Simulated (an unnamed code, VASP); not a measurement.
# SnS2: VASP beside the unnamed code, part 2 of 2

Wanted: the spread between two codes on one cell, functional and k mesh. The cell is taken from a series of runs on this material, whose earlier steps may have relaxed, scaled, displaced or heated it; both programs get it as it stands.

VASP 6.6.1 and the unnamed code.

So far. Step 2 (unnamed code: single point, HSE06): The run ends at a pressure of 1.43 GPa, with forces up to 0.54 eV/Å.

## (3) VASP: single point, HSE06

Level of this step: HSE06; plane waves and PAW (Sn_d, S) (VASP).

The same cell, functional, mesh and smearing now go to VASP, with its own data sets.

Lines of VASP's logs that name or quote its potential files are left out.

The run reads the wave functions of an earlier VASP run, which isn't shown here.

INCAR

```
SYSTEM = SnS2
PREC = Accurate
ENCUT = 400
EDIFF = 1E-06
NELM = 100
ISMEAR = -1
SIGMA = 0.02
LREAL = .FALSE.
ALGO = Normal
LHFCALC = .TRUE.
AEXX = 0.25
GGA = PE
HFSCREEN = 0.208
LASPH = .TRUE.
NBANDS = 19
PRECFOCK = Fast
LORBIT = 11
LWAVE = .FALSE.
LCHARG = .FALSE.
KPAR = 8
ISIF = 2
```

POSCAR

```
SnS2
1.0
    3.5961923200      0.0000000000      0.0000000000
   -1.7980961600      3.1143939060      0.0000000000
    0.0000000000      0.0000000000      5.9009370514
Sn S
1 2
Direct
    0.0000000000      0.0000000000      0.0000000000
    0.6666666667      0.3333333333      0.7451454939
    0.3333333333      0.6666666667      0.2548545061
```

KPOINTS

```
Automatic mesh
0
Gamma
6 6 3
0 0 0
```

PAW data sets: Sn_d and S (PBE family, release 64).

Command:

```bash
$ mpirun -np 8 vasp_std
```

Numbers of over 12 decimals in the logs are rounded to 6 here.

The program printed:

```text
[banner, memory and clock lines left out]
running    8 mpi-ranks, on    1 nodes
 distrk:  each k-point on    1 cores,    8 groups
 distr:  one band on    1 cores,    1 groups

 POSCAR found type information on POSCAR SnS
 POSCAR found :  2 types and       3 ions
|                                                                             |
|           W    W    AA    RRRRR   N    N  II  N    N   GGGG   !!!           |
|           W    W   A  A   R    R  NN   N  II  NN   N  G    G  !!!           |
|           W    W  A    A  R    R  N N  N  II  N N  N  G       !!!           |
|           W WW W  AAAAAA  RRRRR   N  N N  II  N  N N  G  GGG   !            |
|           WW  WW  A    A  R   R   N   NN  II  N   NN  G    G                |
|           W    W  A    A  R    R  N    N  II  N    N   GGGG   !!!           |
|                                                                             |
|     For optimal performance we recommend to set                             |
|       NCORE = 2 up to number-of-cores-per-socket                            |
|     NCORE specifies how many cores store one orbital (NPAR=cpu/NCORE).      |
|     This setting can greatly improve the performance of VASP for DFT.       |
|     The default, NCORE=1 might be grossly inefficient on modern             |
|     multi-core architectures or massively parallel machines. Do your        |
|     Unfortunately you need to use the default for GW and RPA                |
|     calculations (for HF NCORE is supported but not extensively tested      |
|     yet).                                                                   |
|                                                                             |

 LDA part: xc-table for (Slater+PW92), standard interpolation
 found WAVECAR, reading the header
 POSCAR, INCAR and KPOINTS ok, starting setup
 FFT: planning ... GRIDC
 FFT: planning ... GRID_SOFT
 FFT: planning ... GRID
 reading WAVECAR
 the WAVECAR file was read successfully
 initial charge from wavefunction
 entering main loop
       N       E                     dE             d eps       ncg     rms          rms(c)
DAV:   1    -0.161209223821E+02   -0.16121E+02   -0.51688E-01   714   0.607E+00    0.156E+00
DAV:   2    -0.161296919118E+02   -0.87695E-02   -0.40526E-02   710   0.122E+00    0.102E+00
DAV:   3    -0.161289987579E+02    0.69315E-03   -0.29440E-03   982   0.390E-01    0.652E-01
DAV:   4    -0.161287753704E+02    0.22339E-03   -0.35358E-04   789   0.143E-01    0.372E-01
DAV:   5    -0.161286907131E+02    0.84657E-04   -0.62609E-05   794   0.721E-02    0.211E-01
DAV:   6    -0.161286636801E+02    0.27033E-04   -0.29105E-05   714   0.430E-02    0.117E-01
DAV:   7    -0.161286562587E+02    0.74214E-05   -0.77153E-06   792   0.216E-02    0.690E-02
DAV:   8    -0.161286540117E+02    0.22469E-05   -0.14899E-06   541   0.109E-02    0.412E-02
DAV:   9    -0.161286533605E+02    0.65121E-06   -0.62124E-07   368   0.746E-03
   1 F= -.16128653E+02 E0= -.16128653E+02  d E =-.746980E-11
```

OUTCAR, selected parts (step 3):

```text
ion  position               nearest neighbor table
   1  0.000  0.000  0.000-   2 2.56   3 2.56   3 2.56   2 2.56   2 2.56   3 2.56
   2  0.667  0.333  0.745-   1 2.56   1 2.56   1 2.56
   3  0.333  0.667  0.255-   1 2.56   1 2.56   1 2.56

  LATTYP: Found a hexagonal cell.
 ALAT       =     3.5961923200
 C/A-ratio  =     1.6408847265

 Subroutine GETGRP returns: Found 12 space group operations
 (whereof 12 operations were pure point group operations)

The static configuration has the point symmetry D_3d.

 Found     17 irreducible k-points:

   k-points           NKPTS =     17   k-points in BZ     NKDIM =    108   number of bands    NBANDS=     19

   dimension x,y,z NGX =    24 NGY =   24 NGZ =   40
   dimension x,y,z NGXF=    48 NGYF=   48 NGZF=   80

   ENCUT  =  400.0 eV  29.40 Ry    5.42 a.u.   5.86  5.86  9.62*2*pi/ulx,y,z

   NELECT =      26.0000    total number of electrons

 k-points in reciprocal lattice and weights: Automatic mesh
   0.00000000  0.00000000  0.00000000       0.009
   0.16666667  0.00000000  0.00000000       0.056
   0.33333333  0.00000000  0.00000000       0.056
   0.50000000  0.00000000  0.00000000       0.028
   0.16666667  0.16666667  0.00000000       0.056
   0.33333333  0.16666667  0.00000000       0.111
   0.33333333  0.33333333  0.00000000       0.019
   0.00000000  0.00000000  0.33333333       0.019
   0.16666667  0.00000000  0.33333333       0.056
[...]
-0.16666667  0.50000000  0.33333333       0.111
   0.33333333  0.33333333  0.33333333       0.037

  exchange ACFDT corr.  =         0.00000000  see jH, gK, PRB 81, 115126

 average (electrostatic) potential at core
       1 -95.5864       2 -81.9424       3 -81.9424

 E-fermi :   4.8400

 k-point     1 :       0.0000    0.0000    0.0000
  band No.  band energies     occupation
    ...
      9       3.8571      2.00000
     10       3.8571      2.00000
     11       4.1591      2.00000
     12       4.1591      2.00000
     13       4.2368      2.00000
     14       7.4854      0.00000
     15       9.2181      0.00000
     16      11.1238      0.00000
     17      11.1238      0.00000
     18      14.2832      0.00000
    ...

 k-point     2 :       0.1667    0.0000    0.0000
  band No.  band energies     occupation
    ...
      9       1.7727      2.00000
     10       2.9624      2.00000
     11       3.0201      2.00000
     12       4.2466      2.00000
     13       4.3846      2.00000
     14       8.4250      0.00000
     15      10.0319      0.00000
     16      11.0951      0.00000
     17      11.6111      0.00000
     18      13.4105      0.00000
    ...

 k-point     3 :       0.3333    0.0000    0.0000
  band No.  band energies     occupation
    ...
      9      -0.0159      2.00000
     10       1.3279      2.00000
     11       2.0990      2.00000
     12       3.7832      2.00000
     13       4.2525      2.00000
     14       7.4837      0.00000
     15      10.1561      0.00000
     16      11.6180      0.00000
     17      11.7661      0.00000
     18      12.7390      0.00000
    ...

  Total        1.0017503      1.0017503     -0.4782461      0.0000000     -0.0000000     -0.0000000
  in kB       24.2846945     24.2846945    -11.5937664      0.0000000     -0.0000000     -0.0000000
  external PRESSURE =      12.3252075 kB  Pullay stress =       0.0000000 kB

  energy-cutoff  :      400.00
  volume of cell :       66.09
      direct lattice vectors                 reciprocal lattice vectors
     3.596192320  0.000000000  0.000000000     0.278071891  0.160544881  0.000000000
    -1.798096160  3.114393906  0.000000000     0.000000000  0.321089763  0.000000000
     0.000000000  0.000000000  5.900937051     0.000000000  0.000000000  0.169464611

 POSITION                                       TOTAL-FORCE (eV/Angst)
 -----------------------------------------------------------------------------------
      0.00000      0.00000      0.00000        -0.000000     -0.000000      0.000000
      1.79810      1.03813      4.39706        -0.000000      0.000000      0.547813
     -0.00000      2.07626      1.50388         0.000000     -0.000000     -0.547813
 -----------------------------------------------------------------------------------
    total drift:                               -0.000000     -0.000000     -0.000011

  FREE ENERGIE OF THE ION-ELECTRON SYSTEM (eV)
  ---------------------------------------------------
  free  energy   TOTEN  =       -16.1286533605 eV

  energy  without entropy=      -16.1286533605  energy(sigma->0) =      -16.12865336

 total charge
# of ion       s       p       d       tot
------------------------------------------
    1        1.000   1.070  10.167  12.237
    2        1.360   2.356   0.000   3.716
    3        1.360   2.356   0.000   3.716
--------------------------------------------------
tot          3.720   5.782  10.167  19.669

[... 3 further parts left out ...]
```

The run ends at a pressure of 1.23 GPa, with forces up to 0.55 eV/Å.

## (4) Comparison

Known differences besides the potentials themselves: exact exchange at q = 0 is treated differently, which shows on coarse meshes; VASP keeps PBE cores, the unnamed code makes them for the functional; the cutoff is 600 eV in the unnamed code and 400 eV in VASP; VASP takes a coarser grid for exact exchange (PRECFOCK = Fast). Total energies have different zeros and are not compared.

Compared:

```csv
quantity,unnamed code,VASP,difference
pressure (GPa),1.43,1.23,+0.19
gap on the k mesh (eV),2.254,2.249,+0.005
```

Forces (eV/Å; atoms numbered as in POSCAR):

```csv
atom,"unnamed code x, y, z","VASP x, y, z"
Sn1,"0.000, 0.000, 0.000","0.000, 0.000, 0.000"
S2,"0.000, 0.000, 0.536","0.000, 0.000, 0.548"
S3,"0.000, 0.000, -0.536","0.000, 0.000, -0.548"
```

The forces differ by 5.6 meV/Å r.m.s., which is 2.2 % of the r.m.s. force of 0.258 eV/Å (both taken over all components). A gap on the mesh is an upper bound, since the band edges may lie between its points.

## (5) Summary of results

* r.m.s. force difference (single point, HSE06): 2.2 % of the r.m.s. force

In words: The r.m.s. force difference is 2.2 % of the r.m.s. force (single point, HSE06), within the 3 % picked in this series as the mark of a large difference. Such differences can come from data sets, numerical settings and the points named under the comparisons, not from the functional's error against experiment.

[Lines on the potential files, build, host, timing and source positions are cut from VASP's logs without a mark.]

[Logs are printed without paths, hosts, clocks, repeated set-up lines and the standing remarks that a program may print on its own settings, such as how far it seeks lower states.]

[Hosts, paths, dates, database ids (printed as entryN), source tags and the programs' standing remarks are cut or masked in the printed files.]

[VASP runs that did not converge can be left out without a line of their own.]
